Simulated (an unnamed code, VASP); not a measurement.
# AlP: VASP beside the unnamed code, part 3 of 3

One calculation is typed for both programs; each brings its own data sets. How far apart do they land? The cell is taken from a series of runs on this material, whose earlier steps may have relaxed, scaled, displaced or heated it; both programs get it as it stands.

VASP 6.6.1 and the unnamed code.

So far: The starting structure; the unnamed code: zone-centre phonons, PBE, pair 1; VASP: zone-centre phonons, PBE, pair 1; Side by side.

## Step 5: VASP: zone-centre phonons, PBE, pair 2

Level of this step: PBE; plane waves and PAW (Al, P) (VASP).

Second derivatives magnify differences that forces hide, and they need a tight electronic threshold. The cell compared in this pair holds 43.65 Å³, against 43.01 Å³ for the pair before.

Contents of INCAR:

```
SYSTEM = AlP
PREC = Accurate
ENCUT = 500
EDIFF = 1E-08
NELM = 120
ISMEAR = 0
SIGMA = 0.01
LREAL = .FALSE.
ALGO = Normal
GGA = PE
NBANDS = 10
LORBIT = 11
LWAVE = .FALSE.
LCHARG = .FALSE.
ISIF = 2
IBRION = 8
LEPSILON = .TRUE.
LASPH = .TRUE.
GGA_COMPAT = .FALSE.
EFERMI = MIDGAP
KPAR = 2
```

Contents of POSCAR:

```
AlP
1.0
   -0.0817846790      2.7544012145      2.7544012145
    2.7544012145     -0.0817846790      2.7544012145
    2.7544012145      2.7544012145     -0.0817846790
Al P
1 1
Direct
    0.0019893689      0.0019893689      0.0019893689
    0.7480106311      0.7480106311      0.7480106311
```

Contents of KPOINTS:

```
Automatic mesh
0
Gamma
12 12 12
0 0 0
```

Potentials, in the order of the species: Al and P (PBE family, release 64).

Started as:

```bash
mpirun -np 2 vasp_std
```

Numbers of over 12 decimals in the logs are rounded to 6 here.

Log:

```text
[... set-up lines as in an earlier step ...]
 entering main loop
       N       E                     dE             d eps       ncg     rms          rms(c)
DAV:   1     0.110378892366E+02    0.11038E+02   -0.29502E+03  3804   0.577E+02
DAV:   2    -0.985028451399E+01   -0.20888E+02   -0.19901E+02  4970   0.886E+01
DAV:   3    -0.106632053470E+02   -0.81292E+00   -0.81164E+00  4776   0.179E+01
DAV:   4    -0.106700788858E+02   -0.68735E-02   -0.68729E-02  4622   0.193E+00
[...]
DAV:  14    -0.103361435847E+02   -0.35255E-07   -0.78120E-08  4238   0.165E-03    0.535E-04
DAV:  15    -0.103361436001E+02   -0.15386E-07   -0.71719E-09  3290   0.469E-04    0.108E-04
DAV:  16    -0.103361435983E+02    0.17903E-08   -0.47923E-10  2020   0.150E-04
   1 F= -.10336144E+02 E0= -.10336144E+02  d E =0.000000E+00
 Linear response reoptimize wavefunctions to high precision
DAV:   1    -0.103361435971E+02    0.11803E-08   -0.89932E-11  2536   0.664E-05
DAV:   2    -0.103361435971E+02    0.12335E-10   -0.15453E-11  1984   0.286E-05
 Linear response G [H, r] |phi>, progress :
  Direction:   1
[...]
RMM:  11    -0.566891585114E-02    0.23598E-08   -0.27452E-09 16750   0.636E-06    0.175E-06
 first order change of Fermi-energy   0.66229E+00
 force on displaced ion       1 direction 1 :  -8.601  -0.269  -0.269
 Born effective charge ion    1 direction 1 :   2.279  -0.042  -0.042
 Linear response progress:
  Degree of freedom:   2/  2
       N       E                     dE             d eps       ncg     rms          rms(c)
RMM:   1    -0.495604385664E-01   -0.49560E-01    0.46116E-02 22832   0.146E+00
RMM:   2    -0.485681135159E-01    0.99233E-03   -0.94668E-04 14742   0.214E-01    0.107E-01
RMM:   3    -0.488641753743E-01   -0.29606E-03   -0.10824E-04 15368   0.558E-02    0.582E-02
RMM:   4    -0.493520697754E-01   -0.48789E-03   -0.82561E-05 15357   0.435E-02    0.135E-02
[...]
RMM:  11    -0.493600441842E-01    0.21856E-07    0.67043E-09 16224   0.121E-05    0.283E-06
RMM:  12    -0.493600552348E-01   -0.11051E-07   -0.12488E-08 16966   0.388E-06    0.140E-06
RMM:  13    -0.493600562481E-01   -0.10133E-08   -0.12511E-09 11274   0.201E-06    0.291E-07
 first order change of Fermi-energy  -0.66192E+00
 force on displaced ion       2 direction 1 :  -8.601  -0.269  -0.269
 Born effective charge ion    2 direction 1 :  -2.281   0.042   0.042
 Born effective charges drift removed
 Linear response finished
```

Parts of OUTCAR (step 5):

```text
  Total       -0.9276905     -0.9276905     -0.9276905      0.4558610      0.4558610      0.4558610
  in kB      -34.0473302    -34.0473302    -34.0473302     16.7306337     16.7306337     16.7306337
  external PRESSURE =     -34.0473302 kB  Pullay stress =       0.0000000 kB

 POSITION                                       TOTAL-FORCE (eV/Angst)
 -----------------------------------------------------------------------------------
      0.01080      0.01080      0.01080        -0.000560     -0.000560     -0.000560
      4.05947      4.05947      4.05947         0.000560      0.000560      0.000560
 -----------------------------------------------------------------------------------
    total drift:                               -0.000081     -0.000081     -0.000081

 MACROSCOPIC STATIC DIELECTRIC TENSOR (including local field effects in DFT)
 ------------------------------------------------------
           8.312766    -0.109872    -0.109872
          -0.109872     8.312766    -0.109872
          -0.109872    -0.109872     8.312766
 ------------------------------------------------------

 MACROSCOPIC STATIC DIELECTRIC TENSOR IONIC CONTRIBUTION
 ------------------------------------------------------
           2.515858    -0.163898    -0.163898
          -0.163898     2.515858    -0.163898
          -0.163898    -0.163898     2.515858
 ------------------------------------------------------

[... 1 part as in an earlier step ...]

[... 1 further part left out ...]
```

## Step 6: unnamed code: zone-centre phonons, PBE, pair 2

The same cell, functional and mesh now go to the unnamed code, which takes its cutoff from its data sets.

The cell is taken from a series of runs on this material, whose earlier steps may have relaxed, scaled, displaced or heated it; both programs get it as it stands.

Contents of input.yaml:

```yaml
crystal:
  lattice:
    - [-0.081784679, 2.7544012145, 2.7544012145]
    - [2.7544012145, -0.081784679, 2.7544012145]
    - [2.7544012145, 2.7544012145, -0.081784679]
  atoms:
    - { symbol: Al, position: [0.0019893689, 0.0019893689, 0.0019893689] }
    - { symbol: P, position: [0.7480106311, 0.7480106311, 0.7480106311] }
kpoints:
  mp_grid: { grid: [12, 12, 12] }
hamiltonian:
  xc: pbe
  pseudopotentials: { kind: paw, paw: { folder: soft_1 } }
scf:
  occupations: { method: fixed }
output:
  eigenvalues: true
phonons:
  method: dfpt
  dielectric: true
  rigid_motions: translations
```

Started as:

```bash
dft run input.yaml --threads 4 --pin off --max-ram 10240MiB --backend cpu --events-out ev --progress --plain --runs-dir out
```

Log:

```text
[...]
Crystal: 2 atoms, lattice volume = 43.655 Å³
Basis set: ecut = 420 eV, 857 PW (Γ), exchange–correlation on 54×54×54 points (8 copies of the dense FFT grid, shifted against one another)
Bands: 8, of which v1, the nominal top of the filled ones, is band 4 counted from 1 (3 counted from 0)
Symmetry: 6 space group operations
k-points: 476 of 1728 (irreducible under 2 space group operations, time reversal used)
[...]
optical modes at Γ + LO–TO along q̂ = [1.0000, 0.0000, 0.0000]:
      ω (cm⁻¹)  modes    IR ((D/Å)²/amu)
[...]
optical modes at Γ + LO–TO along q̂ = [0.0000, 1.0000, 0.0000]:
      ω (cm⁻¹)  modes    IR ((D/Å)²/amu)
[...]
460.86      1             8.1877
  optical modes at Γ + LO–TO along q̂ = [0.0000, 0.0000, 1.0000]:
      ω (cm⁻¹)  modes    IR ((D/Å)²/amu)
        396.91      1             8.6013
        408.57      1             8.1192
        460.86      1             8.1877
[key lines of the parts left out:]
SCF converged after 8 iterations
Free energy (F): -1294.405014 eV
Fermi energy:    4.575417 eV
```

Elapsed: 26 s, on 4 threads of Arm Neoverse V1, shared host; peak memory 0.77 GiB.

## Step 7: Differences

The two programs side by side:

| quantity | unnamed code | VASP | difference |
| --- | --- | --- | --- |
| ε∞ xx | 8.27 | 8.31 | -0.47 % |
| ε∞ yy | 8.27 | 8.31 | -0.47 % |
| ε∞ zz | 8.27 | 8.31 | -0.47 % |
| Born charge of Al1 (mean of the diagonal) (e) | 2.28 | 2.28 | 0.00 |
| Born charge of P2 (mean of the diagonal) (e) | -2.28 | -2.28 | 0.00 |
| optical mode 1 to 2 (cm⁻¹) | 396.9 | 396.4 | +0.13 % |
| optical mode 3 (cm⁻¹) | 415.6 | 415.1 | +0.12 % |

Modes are paired by rising frequency, not by their patterns, so a pair may set unlike modes beside each other; they are those without the splitting of longitudinal modes.

## Step 8: VASP: zone-centre phonons, PBE, pair 3

Second derivatives magnify differences that forces hide, and they need a tight electronic threshold. The cell compared in this pair holds 44.31 Å³, against 43.65 Å³ for the pair before.

INCAR is that of step 5.

Contents of POSCAR:

```
AlP
1.0
   -0.1082755780      2.7554461009      2.7554461009
    2.7554461009     -0.1082755780      2.7554461009
    2.7554461009      2.7554461009     -0.1082755780
Al P
1 1
Direct
    0.0025636774      0.0025636774      0.0025636774
    0.7474363226      0.7474363226      0.7474363226
```

KPOINTS is that of step 5.

Started as:

```bash
mpirun -np 2 vasp_std
```

Log:

```text
[... set-up lines as in an earlier step ...]
 entering main loop
       N       E                     dE             d eps       ncg     rms          rms(c)
DAV:   1     0.111582704460E+02    0.11158E+02   -0.29707E+03  3820   0.579E+02
DAV:   2    -0.974907526342E+01   -0.20907E+02   -0.19883E+02  4970   0.887E+01
DAV:   3    -0.106323396187E+02   -0.88326E+00   -0.88170E+00  4824   0.184E+01
DAV:   4    -0.106397592415E+02   -0.74196E-02   -0.74188E-02  4690   0.197E+00
[...]
DAV:  14    -0.103054679025E+02   -0.41372E-07   -0.10400E-07  4210   0.186E-03    0.637E-04
DAV:  15    -0.103054679291E+02   -0.26641E-07   -0.12480E-08  4074   0.591E-04    0.167E-04
DAV:  16    -0.103054679259E+02    0.32287E-08   -0.67964E-10  2058   0.166E-04
   1 F= -.10305468E+02 E0= -.10305468E+02  d E =0.000000E+00
 Linear response reoptimize wavefunctions to high precision
DAV:   1    -0.103054679249E+02    0.97305E-09   -0.92137E-11  2740   0.717E-05
DAV:   2    -0.103054679249E+02   -0.66507E-11   -0.11940E-11  1982   0.260E-05
 Linear response G [H, r] |phi>, progress :
  Direction:   1
[...]
RMM:  11    -0.563848125506E-02    0.18562E-08    0.50286E-09 16850   0.711E-06    0.163E-06
 first order change of Fermi-energy   0.59713E+00
 force on displaced ion       1 direction 1 :  -8.274  -0.382  -0.382
 Born effective charge ion    1 direction 1 :   2.292  -0.056  -0.056
 Linear response progress:
  Degree of freedom:   2/  2
       N       E                     dE             d eps       ncg     rms          rms(c)
RMM:   1    -0.494886429320E-01   -0.49489E-01    0.46552E-02 22877   0.146E+00
RMM:   2    -0.485263739501E-01    0.96227E-03   -0.96608E-04 14764   0.214E-01    0.106E-01
RMM:   3    -0.488108661675E-01   -0.28449E-03   -0.10828E-04 15417   0.553E-02    0.576E-02
RMM:   4    -0.492859265222E-01   -0.47506E-03   -0.81299E-05 15372   0.429E-02    0.133E-02
[...]
RMM:  11    -0.492920149149E-01    0.27190E-07   -0.30868E-08 16350   0.131E-05    0.289E-06
RMM:  12    -0.492920278972E-01   -0.12982E-07   -0.47891E-08 16957   0.495E-06    0.124E-06
RMM:  13    -0.492920279377E-01   -0.40500E-10   -0.29385E-08 11680   0.273E-06    0.281E-07
 first order change of Fermi-energy  -0.59677E+00
 force on displaced ion       2 direction 1 :  -8.273  -0.383  -0.383
 Born effective charge ion    2 direction 1 :  -2.294   0.055   0.055
 Born effective charges drift removed
 Linear response finished
```

From OUTCAR (step 8):

```text
  Total       -1.2062341     -1.2062341     -1.2062341      0.5957136      0.5957136      0.5957136
  in kB      -43.6190721    -43.6190721    -43.6190721     21.5418169     21.5418169     21.5418169
  external PRESSURE =     -43.6190721 kB  Pullay stress =       0.0000000 kB

 POSITION                                       TOTAL-FORCE (eV/Angst)
 -----------------------------------------------------------------------------------
      0.01385      0.01385      0.01385        -0.000682     -0.000682     -0.000682
      4.03811      4.03811      4.03811         0.000682      0.000682      0.000682
 -----------------------------------------------------------------------------------
    total drift:                               -0.000034     -0.000034     -0.000034

 MACROSCOPIC STATIC DIELECTRIC TENSOR (including local field effects in DFT)
 ------------------------------------------------------
           8.398977    -0.150458    -0.150458
          -0.150458     8.398977    -0.150458
          -0.150458    -0.150458     8.398977
 ------------------------------------------------------

 MACROSCOPIC STATIC DIELECTRIC TENSOR IONIC CONTRIBUTION
 ------------------------------------------------------
           2.620183    -0.234503    -0.234503
          -0.234503     2.620183    -0.234503
          -0.234503    -0.234503     2.620183
 ------------------------------------------------------

[... 1 part as in an earlier step ...]

[... 1 further part left out ...]
```

## Step 9: unnamed code: zone-centre phonons, PBE, pair 3

The same cell, functional and mesh now go to the unnamed code, which takes its cutoff from its data sets.

The cell is taken from a series of runs on this material, whose earlier steps may have relaxed, scaled, displaced or heated it; both programs get it as it stands.

input.yaml, the sections that differ from step 6:

```yaml
crystal:
  lattice:
    - [-0.108275578, 2.7554461009, 2.7554461009]
    - [2.7554461009, -0.108275578, 2.7554461009]
    - [2.7554461009, 2.7554461009, -0.108275578]
  atoms:
    - { symbol: Al, position: [0.0025636774, 0.0025636774, 0.0025636774] }
    - { symbol: P, position: [0.7474363226, 0.7474363226, 0.7474363226] }
# kpoints, hamiltonian, scf, output, phonons: as in step 6
```

Started as:

```bash
dft run input.yaml --threads 4 --pin off --max-ram 10240MiB --backend cpu --events-out ev --progress --plain --runs-dir out
```

Log:

```text
[...]
Crystal: 2 atoms, lattice volume = 44.306 Å³
Basis set: ecut = 420 eV, 863 PW (Γ), exchange–correlation on 54×54×54 points (8 copies of the dense FFT grid, shifted against one another)
Bands: 8, of which v1, the nominal top of the filled ones, is band 4 counted from 1 (3 counted from 0)
Symmetry: 6 space group operations
k-points: 476 of 1728 (irreducible under 2 space group operations, time reversal used)
[...]
optical modes at Γ + LO–TO along q̂ = [1.0000, 0.0000, 0.0000]:
      ω (cm⁻¹)  modes    IR ((D/Å)²/amu)
[...]
optical modes at Γ + LO–TO along q̂ = [0.0000, 1.0000, 0.0000]:
      ω (cm⁻¹)  modes    IR ((D/Å)²/amu)
[...]
454.39      1             8.1716
  optical modes at Γ + LO–TO along q̂ = [0.0000, 0.0000, 1.0000]:
      ω (cm⁻¹)  modes    IR ((D/Å)²/amu)
        386.27      1             8.8030
        402.46      1             8.2368
        454.39      1             8.1716
[key lines of the parts left out:]
SCF converged after 8 iterations
Free energy (F): -1294.374575 eV
Fermi energy:    4.489835 eV
```

Elapsed: 26 s, on 4 threads of Arm Neoverse V1, shared host; peak memory 0.77 GiB.

## Step 10: Differences

The two programs side by side:

| quantity | unnamed code | VASP | difference |
| --- | --- | --- | --- |
| ε∞ xx | 8.36 | 8.40 | -0.48 % |
| ε∞ yy | 8.36 | 8.40 | -0.48 % |
| ε∞ zz | 8.36 | 8.40 | -0.48 % |
| Born charge of Al1 (mean of the diagonal) (e) | 2.29 | 2.29 | 0.00 |
| Born charge of P2 (mean of the diagonal) (e) | -2.29 | -2.29 | 0.00 |
| optical mode 1 to 2 (cm⁻¹) | 386.3 | 385.8 | +0.13 % |
| optical mode 3 (cm⁻¹) | 413.3 | 412.9 | +0.11 % |

Modes are paired by rising frequency, not by their patterns, so a pair may set unlike modes beside each other; they are those without the splitting of longitudinal modes.

## Step 11: What came out

| Property | Result |
| --- | --- |
| r.m.s. difference of the optical zone-centre modes, each program's sorted by frequency (zone-centre phonons, PBE, pair 1) | 0.49 cm⁻¹ |
| r.m.s. difference of the optical zone-centre modes, each program's sorted by frequency (zone-centre phonons, PBE, pair 2) | 0.50 cm⁻¹ |
| r.m.s. difference of the optical zone-centre modes, each program's sorted by frequency (zone-centre phonons, PBE, pair 3) | 0.50 cm⁻¹ |

What this shows: The r.m.s. difference of the optical zone-centre modes, each program's sorted by frequency is 0.49 cm⁻¹ (zone-centre phonons, PBE, pair 1). How closely two codes agree says nothing of how well the functional describes the real material.

[Lines on the potential files, build, host, timing and source positions are cut from VASP's logs without a mark.]

[Logs are printed without paths, hosts, clocks, repeated set-up lines and the standing remarks that a program may print on its own settings, such as how far it seeks lower states.]

[Hosts, paths, dates, database ids (printed as entryN), source tags and the programs' standing remarks are cut or masked in the printed files.]

[VASP runs that did not converge can be left out without a line of their own.]
